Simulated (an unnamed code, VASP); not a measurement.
# TiO2 (Rutile) in two plane-wave programs, part 2 of 2

Aim: how closely do two programs agree when they are given the same cell, functional and k mesh? The two relaxations start from unlike cells of this crystal (the structure described is the unnamed code's start), so only their ends are compared.

VASP 6.6.1 and the unnamed code.

So far: Set-up; the unnamed code: relaxation of cell and atoms, r2SCAN, DFT+U.

**3. VASP: relaxation of cell and atoms, r2SCAN, DFT+U**

Level of this step: r2SCAN, DFT+U (Ti d 1.5 eV), no spin polarisation; plane waves and PAW (Ti_sv, O) (VASP).

Its own start cell and the same functional, mesh and smearing now go to VASP, with its own data sets.

Lines of VASP's logs that name or quote its potential files are left out.

Contents of INCAR:

```
SYSTEM = TiO2
PREC = Accurate
ENCUT = 660
EDIFF = 1E-07
NELM = 200
ISMEAR = -1
SIGMA = 0.05
LREAL = .FALSE.
ALGO = Normal
METAGGA = R2SCAN
LASPH = .TRUE.
NBANDS = 30
LDAU = .TRUE.
LDAUTYPE = 2
LDAUL = 2 -1
LDAUU = 1.5 0
LDAUJ = 0 0
LDAUPRINT = 1
LMAXMIX = 4
LORBIT = 11
LWAVE = .FALSE.
LCHARG = .FALSE.
ISIF = 3
IBRION = 2
NSW = 80
EDIFFG = -0.005
GGA_COMPAT = .FALSE.
NELMIN = 4
EFERMI = MIDGAP
LMIXTAU = .TRUE.
KPAR = 2
```

Contents of POSCAR:

```
TiO2
1.0
    4.6084074496      0.0000000000      0.0000000000
    0.0000000000      4.6084074496      0.0000000000
    0.0000000000      0.0000000000      2.9787015168
Ti O
2 4
Direct
    0.0000000000      0.0000000000      0.0000000000
    0.5000000000      0.5000000000      0.5000000000
    0.3046153352      0.3046153352      0.0000000000
    0.1953846648      0.8046153352      0.5000000000
    0.6953846648      0.6953846648      0.0000000000
    0.8046153352      0.1953846648      0.5000000000
```

Contents of KPOINTS:

```
Automatic mesh
0
Gamma
6 6 9
0 0 0
```

The projector-augmented-wave data sets are Ti_sv and O (PBE family, release 64).

On the command line:

```bash
mpirun -np 2 vasp_std
```

Numbers of over 12 decimals in the logs are rounded to 6 here.

Log:

```text
[banner, memory and clock lines left out]
running    2 mpi-ranks, on    1 nodes
 distrk:  each k-point on    1 cores,    2 groups
 distr:  one band on    1 cores,    1 groups

 POSCAR found type information on POSCAR TiO
 POSCAR found :  2 types and       6 ions
|                                                                             |
|               ----> ADVICE to this user running VASP <----                  |
|                                                                             |
|     You enforced a specific xc type in the INCAR file but a different       |
|     [... a line on the potential file left out ...]
|     I HOPE YOU KNOW WHAT YOU ARE DOING!                                     |
|                                                                             |

 LDA part: xc-table for (None), standard interpolation
 POSCAR, INCAR and KPOINTS ok, starting setup
 FFT: planning ... GRIDC
 FFT: planning ... GRID_SOFT
 FFT: planning ... GRID
 WAVECAR not read
 entering main loop
       N       E                     dE             d eps       ncg     rms          rms(c)
DAV:   1     0.736713949998E+03    0.73671E+03   -0.28799E+04  3000   0.227E+03
DAV:   2     0.292006059718E+02   -0.70751E+03   -0.67178E+03  3226   0.626E+02
DAV:   3    -0.944530501839E+02   -0.12365E+03   -0.11972E+03  4486   0.228E+02
DAV:   4    -0.100535011488E+03   -0.60820E+01   -0.60723E+01  4314   0.510E+01
DAV:   5    -0.100777425159E+03   -0.24241E+00   -0.24233E+00  4222   0.840E+00    0.319E+01
DAV:   6    -0.702901752623E+02    0.30487E+02   -0.74610E+01  3774   0.102E+02    0.836E+00
DAV:   7    -0.667369227168E+02    0.35533E+01   -0.48868E+00  3988   0.153E+01    0.510E+00
DAV:   8    -0.730844556846E+02   -0.63475E+01   -0.21425E+00  3186   0.125E+01    0.226E+00
DAV:   9    -0.667885423118E+02    0.62959E+01   -0.16345E+00  3008   0.107E+01    0.123E+00
DAV:  10    -0.674894154095E+02   -0.70087E+00   -0.28683E-01  3834   0.439E+00    0.768E-01
DAV:  11    -0.674766468533E+02    0.12769E-01   -0.83653E-03  4132   0.750E-01    0.949E-01
DAV:  12    -0.678527503760E+02   -0.37610E+00   -0.14469E-01  3024   0.328E+00    0.309E-01
DAV:  13    -0.678594793151E+02   -0.67289E-02   -0.11618E-02  3886   0.109E+00    0.164E-01
DAV:  14    -0.678607369949E+02   -0.12577E-02   -0.14078E-03  3910   0.299E-01    0.108E-01
DAV:  15    -0.678592089119E+02    0.15281E-02   -0.13251E-03  3288   0.342E-01    0.464E-02
DAV:  16    -0.678614797625E+02   -0.22709E-02   -0.80956E-04  3042   0.271E-01    0.149E-02
DAV:  17    -0.678615761116E+02   -0.96349E-04   -0.91799E-05  3072   0.989E-02    0.558E-03
DAV:  18    -0.678615679771E+02    0.81345E-05   -0.39698E-06  4314   0.160E-02    0.682E-03
DAV:  19    -0.678615736434E+02   -0.56663E-05   -0.79581E-06  3864   0.233E-02    0.402E-03
DAV:  20    -0.678615787846E+02   -0.51412E-05   -0.24280E-06  3400   0.162E-02    0.450E-03
DAV:  21    -0.678615782641E+02    0.52047E-06   -0.41809E-07  2752   0.654E-03    0.189E-03
DAV:  22    -0.678615782375E+02    0.26539E-07   -0.50923E-08  1596   0.247E-03
   1 F= -.67861578E+02 E0= -.67861578E+02  d E =-.678616E+02
 curvature:   0.00 expect dE= 0.000E+00 dE for cont linesearch  0.000E+00
 trial: gam= 0.00000 g(F)=  0.198E-05 g(S)=  0.248E-04 ort = 0.000E+00 (trialstep = 0.100E+01)
 search vector abs. value=  0.268E-04
 bond charge predicted
       N       E                     dE             d eps       ncg     rms          rms(c)
DAV:   1    -0.678617464774E+02   -0.16821E-03   -0.63660E-03  3656   0.852E-01    0.120E-01
DAV:   2    -0.678616020540E+02    0.14442E-03   -0.66274E-04  3720   0.240E-01    0.548E-02
DAV:   3    -0.678615708115E+02    0.31243E-04   -0.31850E-04  3100   0.108E-01    0.116E-02
DAV:   4    -0.678615626787E+02    0.81328E-05   -0.51605E-05  3450   0.519E-02    0.836E-03
DAV:   5    -0.678615647979E+02   -0.21192E-05   -0.17455E-06  3716   0.128E-02    0.617E-03
DAV:   6    -0.678615661506E+02   -0.13527E-05   -0.70936E-06  4496   0.145E-02    0.517E-03
DAV:   7    -0.678615654186E+02    0.73197E-06   -0.11434E-06  4322   0.611E-03    0.236E-03
DAV:   8    -0.678615649302E+02    0.48838E-06   -0.36302E-07  3012   0.453E-03    0.123E-03
DAV:   9    -0.678615646857E+02    0.24455E-06   -0.88364E-08  1622   0.266E-03    0.773E-04
DAV:  10    -0.678615644933E+02    0.19238E-06   -0.45509E-08  1572   0.216E-03    0.319E-04
DAV:  11    -0.678615644137E+02    0.79613E-07   -0.17039E-08  1560   0.120E-03
   2 F= -.67861564E+02 E0= -.67861564E+02  d E =0.138238E-04
 trial-energy change:    0.000014  1 .order    0.000007   -0.000027    0.000042
 step:   0.2789(harm=  0.3914)  dis= 0.00003  next Energy=   -67.861582 (dE=-0.360E-05)
 bond charge predicted
       N       E                     dE             d eps       ncg     rms          rms(c)
DAV:   1    -0.678616698361E+02   -0.10534E-03   -0.33175E-03  3652   0.615E-01    0.868E-02
DAV:   2    -0.678615939216E+02    0.75914E-04   -0.34193E-04  3712   0.173E-01    0.396E-02
DAV:   3    -0.678615763084E+02    0.17613E-04   -0.16535E-04  3082   0.781E-02    0.839E-03
DAV:   4    -0.678615741660E+02    0.21425E-05   -0.26562E-05  3432   0.373E-02    0.598E-03
DAV:   5    -0.678615757669E+02   -0.16009E-05   -0.91059E-07  3710   0.931E-03    0.438E-03
DAV:   6    -0.678615782122E+02   -0.24453E-05   -0.36775E-06  4492   0.103E-02    0.369E-03
DAV:   7    -0.678615800001E+02   -0.17879E-05   -0.58048E-07  3856   0.438E-03    0.162E-03
DAV:   8    -0.678615804326E+02   -0.43252E-06   -0.15464E-07  2116   0.332E-03    0.794E-04
DAV:   9    -0.678615806082E+02   -0.17554E-06   -0.78642E-08  1558   0.217E-03    0.594E-04
DAV:  10    -0.678615807911E+02   -0.18289E-06   -0.41492E-08  1518   0.185E-03    0.259E-04
DAV:  11    -0.678615808388E+02   -0.47782E-07   -0.13523E-08  1518   0.933E-04
   3 F= -.67861581E+02 E0= -.67861581E+02  d E =-.260129E-05
 curvature:  -0.19 expect dE=-0.216E-06 dE for cont linesearch -0.182E-06
 trial: gam=-0.14664 g(F)=  0.330E-06 g(S)=  0.812E-06 ort = 0.507E-05 (trialstep = 0.856E+00)
 search vector abs. value=  0.231E-06
 reached required accuracy - stopping structural energy minimisation
```

Hardware: 2 MPI ranks of AMD EPYC 9R45 (Zen 5), shared host.

From OUTCAR (step 3):

```text
ion  position               nearest neighbor table
   1  0.000  0.000  0.000-   4 1.96   6 1.96   4 1.96   6 1.96   5 1.99   3 1.99
   2  0.500  0.500  0.500-   3 1.96   5 1.96   3 1.96   5 1.96   4 1.99   6 1.99
   3  0.305  0.305  0.000-   2 1.96   2 1.96   1 1.99
   4  0.195  0.805  0.500-   1 1.96   1 1.96   2 1.99
   5  0.695  0.695  0.000-   2 1.96   2 1.96   1 1.99
   6  0.805  0.195  0.500-   1 1.96   1 1.96   2 1.99

  LATTYP: Found a simple tetragonal cell.
 ALAT       =     4.6084074496
 C/A-ratio  =     0.6463624472

 Subroutine GETGRP returns: Found 16 space group operations
 (whereof  8 operations were pure point group operations)

The static configuration has the point symmetry D_2h.
 The point group associated with its full space group is D_4h.

 Found     50 irreducible k-points:

   k-points           NKPTS =     50   k-points in BZ     NKDIM =     50   number of bands    NBANDS=     30

   dimension x,y,z NGX =    40 NGY =   40 NGZ =   28
   dimension x,y,z NGXF=    80 NGYF=   80 NGZF=   56

   ENCUT  =  660.0 eV  48.51 Ry    6.96 a.u.   9.65  9.65  6.24*2*pi/ulx,y,z

   NELECT =      48.0000    total number of electrons

 k-points in reciprocal lattice and weights: Automatic mesh
   0.00000000  0.00000000  0.00000000       0.003
   0.16666667  0.00000000  0.00000000       0.012
   0.33333333  0.00000000  0.00000000       0.012
   0.50000000  0.00000000  0.00000000       0.006
   0.16666667  0.16666667  0.00000000       0.012
   0.33333333  0.16666667  0.00000000       0.025
   0.50000000  0.16666667  0.00000000       0.012
   0.33333333  0.33333333  0.00000000       0.012
   0.50000000  0.33333333  0.00000000       0.012
[...]
0.50000000  0.33333333  0.44444444       0.025
   0.50000000  0.50000000  0.44444444       0.006

atom =   1  type =  1  l = 2

 onsite density matrix

spin component  1

  0.1965  0.0000 -0.0749  0.0000 -0.0000
  0.0000  0.1850  0.0000 -0.0847  0.0000
 -0.0749  0.0000  0.1321  0.0000 -0.0000
  0.0000 -0.0847  0.0000  0.1850  0.0000
 -0.0000  0.0000 -0.0000  0.0000  0.1024

spin component  2

 occupancies and eigenvectors

  o =  0.0828  v = -0.5501 -0.0000 -0.8351  0.0000 -0.0000  0.0000  0.0000  0.0000  0.0000  0.0000      0.0000  0.0000  0.0000  0.0000  0.0000  0.0000  0.0000  0.0000  0.0000  0.0000
  o =  0.0828  v =  0.0000  0.0000  0.0000  0.0000  0.0000 -0.5501 -0.0000 -0.8351  0.0000 -0.0000      0.0000  0.0000  0.0000  0.0000  0.0000  0.0000  0.0000  0.0000  0.0000  0.0000
  o =  0.1002  v =  0.0000 -0.7071  0.0000 -0.7071  0.0000  0.0000  0.0000  0.0000  0.0000  0.0000      0.0000  0.0000  0.0000  0.0000  0.0000  0.0000  0.0000  0.0000  0.0000  0.0000
  o =  0.1002  v =  0.0000  0.0000  0.0000  0.0000  0.0000  0.0000 -0.7071  0.0000 -0.7071  0.0000      0.0000  0.0000  0.0000  0.0000  0.0000  0.0000  0.0000  0.0000  0.0000  0.0000
  o =  0.1024  v = -0.0000  0.0000 -0.0000  0.0000  1.0000  0.0000  0.0000  0.0000  0.0000  0.0000      0.0000  0.0000  0.0000  0.0000  0.0000  0.0000  0.0000  0.0000  0.0000  0.0000
  o =  0.1024  v =  0.0000  0.0000  0.0000  0.0000  0.0000 -0.0000  0.0000 -0.0000  0.0000  1.0000      0.0000  0.0000  0.0000  0.0000  0.0000  0.0000  0.0000  0.0000  0.0000  0.0000
  o =  0.2459  v = -0.8351 -0.0000  0.5501  0.0000 -0.0000  0.0000  0.0000  0.0000  0.0000  0.0000      0.0000  0.0000  0.0000  0.0000  0.0000  0.0000  0.0000  0.0000  0.0000  0.0000
  o =  0.2459  v =  0.0000  0.0000  0.0000  0.0000  0.0000 -0.8351 -0.0000  0.5501  0.0000 -0.0000      0.0000  0.0000  0.0000  0.0000  0.0000  0.0000  0.0000  0.0000  0.0000  0.0000
  o =  0.2697  v =  0.0000  0.0000  0.0000  0.0000  0.0000  0.0000  0.7071  0.0000 -0.7071 -0.0000      0.0000  0.0000  0.0000  0.0000  0.0000  0.0000  0.0000  0.0000  0.0000  0.0000
  o =  0.2697  v =  0.0000  0.7071  0.0000 -0.7071 -0.0000  0.0000  0.0000  0.0000  0.0000  0.0000      0.0000  0.0000  0.0000  0.0000  0.0000  0.0000  0.0000  0.0000  0.0000  0.0000

atom =   2  type =  1  l = 2

 onsite density matrix

spin component  1

  0.1965  0.0000  0.0749  0.0000 -0.0000
  0.0000  0.1850  0.0000  0.0847  0.0000
  0.0749  0.0000  0.1321  0.0000  0.0000
  0.0000  0.0847  0.0000  0.1850  0.0000
 -0.0000  0.0000  0.0000  0.0000  0.1024

spin component  2

 occupancies and eigenvectors

  o =  0.0828  v = -0.5501 -0.0000  0.8351  0.0000 -0.0000  0.0000  0.0000  0.0000  0.0000  0.0000      0.0000  0.0000  0.0000  0.0000  0.0000  0.0000  0.0000  0.0000  0.0000  0.0000
  o =  0.0828  v =  0.0000  0.0000  0.0000  0.0000  0.0000 -0.5501 -0.0000  0.8351  0.0000 -0.0000      0.0000  0.0000  0.0000  0.0000  0.0000  0.0000  0.0000  0.0000  0.0000  0.0000
  o =  0.1002  v =  0.0000  0.7071  0.0000 -0.7071 -0.0000  0.0000  0.0000  0.0000  0.0000  0.0000      0.0000  0.0000  0.0000  0.0000  0.0000  0.0000  0.0000  0.0000  0.0000  0.0000
  o =  0.1002  v =  0.0000  0.0000  0.0000  0.0000  0.0000  0.0000  0.7071  0.0000 -0.7071 -0.0000      0.0000  0.0000  0.0000  0.0000  0.0000  0.0000  0.0000  0.0000  0.0000  0.0000
  o =  0.1024  v = -0.0000  0.0000  0.0000  0.0000  1.0000  0.0000  0.0000  0.0000  0.0000  0.0000      0.0000  0.0000  0.0000  0.0000  0.0000  0.0000  0.0000  0.0000  0.0000  0.0000
  o =  0.1024  v =  0.0000  0.0000  0.0000  0.0000  0.0000 -0.0000  0.0000  0.0000  0.0000  1.0000      0.0000  0.0000  0.0000  0.0000  0.0000  0.0000  0.0000  0.0000  0.0000  0.0000
  o =  0.2459  v = -0.8351 -0.0000 -0.5501  0.0000 -0.0000  0.0000  0.0000  0.0000  0.0000  0.0000      0.0000  0.0000  0.0000  0.0000  0.0000  0.0000  0.0000  0.0000  0.0000  0.0000
  o =  0.2459  v =  0.0000  0.0000  0.0000  0.0000  0.0000 -0.8351 -0.0000 -0.5501  0.0000 -0.0000      0.0000  0.0000  0.0000  0.0000  0.0000  0.0000  0.0000  0.0000  0.0000  0.0000
  o =  0.2697  v =  0.0000  0.0000  0.0000  0.0000  0.0000  0.0000 -0.7071  0.0000 -0.7071  0.0000      0.0000  0.0000  0.0000  0.0000  0.0000  0.0000  0.0000  0.0000  0.0000  0.0000
  o =  0.2697  v =  0.0000 -0.7071  0.0000 -0.7071  0.0000  0.0000  0.0000  0.0000  0.0000  0.0000      0.0000  0.0000  0.0000  0.0000  0.0000  0.0000  0.0000  0.0000  0.0000  0.0000

 average (electrostatic) potential at core
       1 -81.3912       2 -81.3912       3 -72.9837       4 -72.9837       5 -72.9837
       6 -72.9837

 E-fermi :   5.7246

 k-point     1 :       0.0000    0.0000    0.0000
  band No.  band energies     occupation
    ...
     20       2.3705      2.00000
     21       3.7038      2.00000
     22       4.0131      2.00000
     23       4.0131      2.00000
     24       4.5285      2.00000
     25       6.9207      0.00000
     26       7.2107      0.00000
     27       7.4589      0.00000
     28       7.5425      0.00000
     29       7.5425      0.00000
    ...

 k-point     2 :       0.1667    0.0000    0.0000
  band No.  band energies     occupation
    ...
     20       2.3988      2.00000
     21       3.5387      2.00000
     22       3.5470      2.00000
     23       3.8046      2.00000
     24       4.4185      2.00000
     25       7.0608      0.00000
     26       7.4049      0.00000
     27       7.6422      0.00000
     28       7.6504      0.00000
     29       7.6904      0.00000
    ...

 k-point     3 :       0.3333    0.0000    0.0000
  band No.  band energies     occupation
    ...
     20       2.5034      2.00000
     21       2.5192      2.00000
     22       3.1641      2.00000
     23       3.5961      2.00000
     24       4.1070      2.00000
     25       7.3447      0.00000
     26       7.6158      0.00000
     27       7.8963      0.00000
     28       7.9669      0.00000
     29       8.0656      0.00000
    ...

 k-point     4 :       0.5000    0.0000    0.0000
  band No.  band energies     occupation
    ...
     20       1.3777      2.00000
     21       2.7824      2.00000
     22       2.7824      2.00000
     23       3.7518      2.00000
     24       3.7518      2.00000
     25       7.5734      0.00000
     26       7.5734      0.00000
     27       8.0677      0.00000
     28       8.0677      0.00000
     29       8.5719      0.00000
    ...

 k-point     5 :       0.1667    0.1667    0.0000
  band No.  band energies     occupation
    ...
     20       2.4391      2.00000
     21       3.1929      2.00000
     22       3.4405      2.00000
     23       3.7108      2.00000
     24       4.3268      2.00000
     25       6.9902      0.00000
     26       7.5474      0.00000
     27       7.5629      0.00000
     28       7.8144      0.00000
     29       7.9328      0.00000
    ...

 k-point     6 :       0.3333    0.1667    0.0000
  band No.  band energies     occupation
    ...
     20       2.5861      2.00000
     21       2.6081      2.00000
     22       3.1787      2.00000
     23       3.4171      2.00000
     24       4.0025      2.00000
     25       7.1520      0.00000
     26       7.6181      0.00000
     27       7.6749      0.00000
     28       8.0721      0.00000
     29       8.1990      0.00000
    ...

  Total        0.0066704      0.0066704      0.0034719      0.0000000      0.0000000      0.0000000
  in kB        0.1689036      0.1689036      0.0879126      0.0000000      0.0000000      0.0000000
  external PRESSURE =       0.1419066 kB  Pullay stress =       0.0000000 kB

  energy-cutoff  :      660.00
  volume of cell :       63.27
      direct lattice vectors                 reciprocal lattice vectors
     4.608725520  0.000000000  0.000000000     0.216979726  0.000000000  0.000000000
    -0.000000000  4.608725520  0.000000000     0.000000000  0.216979726  0.000000000
     0.000000000  0.000000000  2.978932299     0.000000000  0.000000000  0.335690744

 POSITION                                       TOTAL-FORCE (eV/Angst)
 -----------------------------------------------------------------------------------
      0.00000      0.00000      0.00000         0.000000     -0.000000     -0.000000
      2.30436      2.30436      1.48947         0.000000     -0.000000     -0.000000
      1.40386      1.40386      0.00000        -0.000925     -0.000925      0.000000
      0.90050      3.70822      1.48947         0.000925     -0.000925     -0.000000
      3.20487      3.20487      0.00000         0.000925      0.000925     -0.000000
      3.70822      0.90050      1.48947        -0.000925      0.000925     -0.000000
 -----------------------------------------------------------------------------------
    total drift:                               -0.000000      0.000000     -0.000000

  FREE ENERGIE OF THE ION-ELECTRON SYSTEM (eV)
  ---------------------------------------------------
  free  energy   TOTEN  =       -67.8615808388 eV

  energy  without entropy=      -67.8615808388  energy(sigma->0) =      -67.86158084

 reached required accuracy - stopping structural energy minimisation

 total charge
# of ion       s       p       d       tot
------------------------------------------
    1        2.218   6.298   1.574  10.090
    2        2.218   6.298   1.574  10.090
    3        1.571   3.539   0.000   5.110
    4        1.571   3.539   0.000   5.110
    5        1.571   3.539   0.000   5.110
    6        1.571   3.539   0.000   5.110
--------------------------------------------------
tot         10.720  26.753   3.148  40.622
```

CONTCAR:

```
TiO2
   1.00000000000000
     4.6087255201724782    0.0000000000000000    0.0000000000000000
    -0.0000000000000000    4.6087255201724782    0.0000000000000000
     0.0000000000000000    0.0000000000000000    2.9789322987340046
  Ti              O
     2     4
Direct
     0.0000000000000000    0.0000000000000000    0.0000000000000000
     0.5000000000000000    0.5000000000000000    0.5000000000000000
     0.3046087255619040    0.3046087255619040    0.0000000000000000
     0.1953912744380960    0.8046087255619040    0.5000000000000000
     0.6953912744380960    0.6953912744380960    0.0000000000000000
     0.8046087255619040    0.1953912744380960    0.5000000000000000
```

This run has no spin polarisation, so a moment on Ti, if there is one, isn't seen. The run keeps the 16 symmetry operations of its start, so it cannot find a distortion of lower symmetry.

**4. Side by side**

Known differences besides the potentials themselves: U acts on the PAW sphere in VASP and on atomic orbitals in the unnamed code, so only states and trends compare; VASP keeps PBE cores, the unnamed code makes them for the functional; the cutoff is 500 eV in the unnamed code and 660 eV in VASP; the unnamed code adds a Pulay correction to the stress that steers its cell, VASP none; in our runs with r2SCAN, forces from VASP's data set Ti_sv part from the unnamed code's all-electron ones, so neither program is the reference here. Total energies have different zeros and are not compared.

The two programs side by side:

| quantity | unnamed code | VASP | difference |
| --- | --- | --- | --- |
| volume (Å³) | 62.72 | 63.27 | -0.88 % |
| edge a after relaxation, in the typed setting (Å) | 4.597 | 4.609 | -0.25 % |
| edge c after relaxation, in the typed setting (Å) | 2.968 | 2.979 | -0.37 % |

**5. Outcome**

```
difference in volume (relaxation of cell and atoms, r2SCAN, DFT+U) : -0.88 %
```

The difference in volume is -0.88 % (relaxation of cell and atoms, r2SCAN, DFT+U). How closely two codes agree says nothing of how well the functional describes the real material.

[Lines on the potential files, build, host, timing and source positions are cut from VASP's logs without a mark.]

[Logs are printed without paths, hosts, clocks, repeated set-up lines and the standing remarks that a program may print on its own settings, such as how far it seeks lower states.]

[Hosts, paths, dates, database ids (printed as entryN), source tags and the programs' standing remarks are cut or masked in the printed files.]

[VASP runs that did not converge can be left out without a line of their own.]
